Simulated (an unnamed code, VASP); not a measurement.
# Cross-check of HfN between VASP and the unnamed code, part 2 of 2

Aim: how closely do two programs agree when they are given the same cell, functional and k mesh? The cell is taken from a series of runs on this material, whose earlier steps may have relaxed, scaled, displaced or heated it; both programs get it as it stands.

VASP 6.6.1 and the unnamed code.

So far: The structure; VASP: zone-centre phonons, LDA.

### 3. The unnamed code: zone-centre phonons, LDA

Level of this step: the unnamed code beside VASP: Kohn-Sham DFT, plane waves, LDA (unnamed code).

The unnamed code runs on its PAW soft_1 files.

The same cell, functional (in two slightly different forms), mesh and smearing now go to the unnamed code, which takes its cutoff from its data sets.

input.yaml reads:

```yaml
crystal:
  lattice:
    - [0.0, 2.2310093723, 2.2564099517]
    - [2.2310093723, 0.0, 2.2564099517]
    - [2.2310093723, 2.2310093723, 0.0]
  atoms:
    - { symbol: "N", position: [0.5, 0.5, 0.5] }
    - { symbol: Hf, position: [0.0, 0.0, 0.0] }
kpoints:
  mp_grid: { grid: [16, 16, 16] }
hamiltonian:
  xc: lda
  pseudopotentials: { kind: paw, paw: { folder: soft_1 }, xc_functional: pbe }
scf:
  occupations: { method: methfessel_paxton, width: 0.2 }
output:
  eigenvalues: true
phonons:
  method: dfpt
```

Started as:

```bash
> dft run input.yaml --threads 4 --pin off --max-ram 10240MiB --backend cpu --events-out ev --progress --plain --runs-dir out
```

Numbers of over 12 decimals in the logs are rounded to 6 here.

Output:

```text
zone centre: on kpoints.mp_grid the ground state, and the responses unless they are solved on pairs of k-points, stand on 621 of the mesh's 4096 k-points, reduced under 8 symmetry operations, with k and −k counted as one. Each operation leaves every solved displacement unchanged or reverses it
Engine: dft, aarch64-unknown-linux-gnu
Pseudopotentials: kind: paw
Pseudopotential: N, paw, valence charge 5, recommended cutoff 420 eV (normal), soft_1/N.paw
Pseudopotential: Hf, paw, valence charge 26, recommended cutoff 420 eV (normal), soft_1/Hf.paw
Functional definition: SPW92
  exchange = slater_x
  correlation = pw_c
Crystal: 2 atoms, lattice volume = 22.462 Å³
Basis set: ecut = 420 eV, 427 PW (Γ), exchange–correlation on 48×48×48 points (8 copies of the dense FFT grid, shifted against one another)
Bands: 20, of which v1, the nominal top of the filled ones, is band 16 counted from 1 (15 counted from 0)
Symmetry: 16 space group operations
k-points: 621 of 4096 (irreducible under 8 space group operations)
Non-local potential: N, projectors of the file, l = 0: 2, l = 1: 2, l = 2: 1
Non-local potential: Hf, projectors of the file, l = 0: 3, l = 1: 2, l = 2: 2, l = 3: 3
PAW form: soft (Blöchl's): semilocal exchange-correlation on the pseudo side does not see the compensation charge
PAW frozen core: N, regenerated for the run's functional, and the local potential with it (the file was generated under x = pbe(κ = 0.804, μ = 0.219515), c = pbe(β = 0.066725))
PAW frozen core: Hf, regenerated for the run's functional, and the local potential with it (the file was generated under x = pbe(κ = 0.804, μ = 0.219515), c = pbe(β = 0.066725))
PAW one-centre angular grid: N, 110 points (default); XC on 64 Gauss nodes
PAW one-centre angular grid: Hf, 590 points (default); XC on 64 Gauss nodes
Initial density: superposition of atomic densities (chi_scale 0.1, normalization cell, long waves kept (reshape's long-wave potential 0.00 eV rms))
Initial wavefunctions: pseudopotential atomic-orbital guess
Functional: x = slater, c = lda
SCF iter   1: F=—  HF=-15855.333241 eV  |F-HF|=—  |Δ(HF+E_count)|=         —  Δρ=4.63e-2  dr2=2.90e-1  ethr=3.10e-3  ⟨swp⟩=4.8  Hψ=53390  notcnv=0
preconditioner: auto → Kerker (q_TF=auto, 2.879 Å⁻¹)  [metal: Δε(μ)=0.025 eV  Ē_g=19.188 eV  σ=0.200 eV  W_gap=0.11  n_scr=14 (ndim 8)  ℏωp=42.2 eV  f_vac=0.000  D(μ)=0.56/eV (n_scr^D=0)]
SCF iter   2: F=—  HF=-15855.290177 eV  |F-HF|=—  |Δ(HF+E_count)|=   4.31e-2  S|Δr|=    0.00e0  Δρ=2.77e-2  dr2=7.73e-2  ethr=9.37e-4  ⟨swp⟩=1.2  Hψ=17518  notcnv=0
SCF iter   3: F=—  HF=-15855.275591 eV  |F-HF|=—  |Δ(HF+E_count)|=   1.46e-2  S|Δr|=    0.00e0  Δρ=7.05e-3  dr2=9.02e-3  ethr=2.49e-4  ⟨swp⟩=1.0  Hψ=12291  notcnv=0
SCF iter   4: F=—  HF=-15855.273534 eV  |F-HF|=—  |Δ(HF+E_count)|=   2.06e-3  S|Δr|=    0.00e0  Δρ=1.75e-3  dr2=5.12e-4  ethr=2.91e-5  ⟨swp⟩=3.0  Hψ=25666  notcnv=0
SCF iter   5: F=—  HF=-15855.273482 eV  |F-HF|=—  |Δ(HF+E_count)|=   5.23e-5  S|Δr|=    0.00e0  Δρ=8.37e-4  dr2=1.02e-4  ethr=1.65e-6  ⟨swp⟩=3.2  Hψ=27102  notcnv=0
SCF iter   6: F=—  HF=-15855.273387 eV  |F-HF|=—  |Δ(HF+E_count)|=   9.55e-5  S|Δr|=    0.00e0  Δρ=3.34e-4  dr2=1.70e-5  ethr=3.28e-7  ⟨swp⟩=2.0  Hψ=21581  notcnv=0
SCF iter   7: F=—  HF=-15855.273367 eV  |F-HF|=—  |Δ(HF+E_count)|=   1.97e-5  S|Δr|=    0.00e0  Δρ=8.18e-5  dr2=1.04e-6  ethr=5.49e-8  ⟨swp⟩=2.5  Hψ=22416  notcnv=0
SCF iter   8: F=—  HF=-15855.273367 eV  |F-HF|=—  |Δ(HF+E_count)|=   2.82e-7  S|Δr|=    0.00e0  Δρ=1.80e-5  dr2=7.08e-8  ethr=3.34e-9  ⟨swp⟩=2.2  Hψ=18365  notcnv=0
SCF iter   9: F=—  HF=-15855.273367 eV  |F-HF|=—  |Δ(HF+E_count)|=   3.00e-9  S|Δr|=    0.00e0  Δρ=2.62e-6  dr2=1.27e-9  ethr=2.28e-10  ⟨swp⟩=2.2  Hψ=21899  notcnv=0
SCF iter  10: F=—  HF=-15855.273367 eV  |F-HF|=—  |Δ(HF+E_count)|=  1.27e-11  S|Δr|=    0.00e0  Δρ=4.58e-7  dr2=5.10e-11  ethr=4.11e-12  ⟨swp⟩=2.2  Hψ=22559  notcnv=0
SCF iter  11: F=-15855.273367 eV  HF=-15855.273367 eV  |F-HF|=0.00e0  |Δ(HF+E_count)|=  9.09e-12  S|Δr|=    0.00e0  Δρ=7.57e-8  dr2=8.05e-13  ethr=1.00e-12  ⟨swp⟩=7.6  Hψ=68702  notcnv=0
SCF 1 converged in 11 iterations: F = -15855.273367 eV  dr2 = 8.05e-13
  greatest PAW one-centre occupation: 0.998 electrons in one spin orbital (limit 2), on the Hf atom at site 1 (counted from 0), in its partial waves of l = 3
DFPT response loops at Γ: preconditioner auto → Kerker (q_TF=auto, 2.879 Å⁻¹) (partly filled bands, converged f_vac=0.000); β = 1.00, the filter's whole step (`scf.mixing.beta` (0.50) is not read by the response loops under this deck's `scf.mixing.preconditioner`; to damp them name `kerker` or `kerker_dos`, under which they read `scf.mixing.beta`, and type it under 1.00, their step now; both keys bind the ground state too); Broyden in place of MSR1
SCF converged after 11 iterations
Stability not checked: this state was not tested for a lower state beside it, because cold or Methfessel-Paxton smearing, or corrected tetrahedra, fill the levels in a way that the test cannot read (fill_not_monotonic; see scf.lower_state_search)
Free energy (F): -15855.273367 eV
Harris-Foulkes:  -15855.273367 eV  (|F-HF|=0.00e0)
Internal energy: -15855.273155 eV  (E = F + TS)
E sigma→0 (E₀):  -15855.273314 eV
Entropy (-TS):   -0.000212 eV (-0.106 meV/atom)
Fermi energy:    22.382004 eV
--- Per-component energies (eV) ---
  E_band       = 137.758078
  E_kinetic    = 541.103704
  E_local      = -5885.408513  (includes V_loc(G=0)·N_el)
  E_nonlocal   = 111.322292
  E_hartree    = 2897.402237
  E_xc         = -325.263906
  E_vxc        = -332.693326  (∫ρ·V_xc dr)
  E_paw        = -7575.129579  (= ΣΔE_a)
  E_vpaw       = -91.371507  (= ΣTr[D̂ρ^β])
  E_aug_tail   = 0.001014  (compensation charges beyond the density's cutoff)
  E_ewald      = -5621.837538
  E_core_change = 2.537132  (= ΣΔE_core)
  E_smearing   = -0.000212  (= −TS)
  E_closure    = -0.000000  (closes the sum)
  Σ components = -15855.273367   (vs F -15855.273367, Δ=0.00e0)
--- Band table (eV; the first three rows and the last of 621) ---
  k-point 0: bands = [... 12 lower, 19.4444, 19.5062, 19.5062, 21.8603, 21.9905, 21.9905, 24.1205, 24.4104]
  k-point 1: bands = [... 12 lower, 19.0595, 19.2081, 19.2457, 22.0124, 22.1248, 22.1299, 24.4368, 24.7381]
  k-point 2: bands = [... 12 lower, 18.1328, 18.6087, 18.6496, 22.3115, 22.4436, 22.4927, 25.2415, 25.5805]
  k-point 620: bands = [... 12 lower, 16.9483, 18.4394, 18.8348, 18.8348, 26.5317, 28.0339, 28.0339, 28.3074]
--- Phonons (Γ-DFPT): 4 representative perturbations + reference, on 621 of 4096 k-points (Σ response iterations 12) ---
  k mesh reduced under 8 symmetry operations, with k and −k counted as one. Each operation leaves every solved displacement unchanged or reverses it
  ASR residual: 2.941e-5 → 0.000e0 eV/Å²; symmetrization residual: 1.648e-6 eV/Å²
  ASR residual per site (eV/Å²): 2.94e-5 2.05e-5
  Γ frequencies (cm⁻¹): 0.00 0.00 0.00 484.47 519.01 519.01
  non-analytic LO–TO correction: not included (Born effective charges unavailable; polar crystals: no LO–TO splitting at Γ)
```

Run time: 44 s. Hardware: 4 threads of Arm Neoverse V1, shared host; peak memory 1.1 GiB.

### 4. Differences

Known differences besides the potentials themselves: the two LDA forms differ slightly; the data sets hold 31 valence electrons in the unnamed code (on its PAW soft_1 files) and 15 in VASP; the cutoff is 420 eV in the unnamed code and 600 eV in VASP; VASP's log shows a relativistic correction to its local exchange, the unnamed code's none. Total energies have different zeros and are not compared.

Both answers:

```
                  quantity  unnamed  VASP  difference
     optical mode 1 (cm⁻¹)   484.5  487.8     -0.69 %
optical mode 2 to 3 (cm⁻¹)   519.0  522.4     -0.65 %
```

Modes are paired by rising frequency, not by their patterns, so a pair may set unlike modes beside each other; they are those without the splitting of longitudinal modes.

### 5. Outcome

* r.m.s. difference of the optical zone-centre modes, each program's sorted by frequency (zone-centre phonons, LDA): 3.4 cm⁻¹
* difference in optical mode 1 (zone-centre phonons, LDA): -0.7 %

In words: The r.m.s. difference of the optical zone-centre modes, each program's sorted by frequency is 3.4 cm⁻¹ (zone-centre phonons, LDA). The data sets hold unlike numbers of valence electrons (31 in the unnamed code and 15 in VASP), so part of the differences may come from the potentials. Among the rows given in per cent, the largest difference of the zone-centre phonons, LDA pair is in optical mode 1, -0.7 %. Such differences can come from data sets, numerical settings and the points named under the comparisons, not from the functional's error against experiment.

[Lines on the potential files, build, host, timing and source positions are cut from VASP's logs without a mark.]

[Logs are printed without paths, hosts, clocks, repeated set-up lines and the standing remarks that a program may print on its own settings, such as how far it seeks lower states.]

[Hosts, paths, dates, database ids (printed as entryN), source tags and the programs' standing remarks are cut or masked in the printed files.]

[VASP runs that did not converge can be left out without a line of their own.]
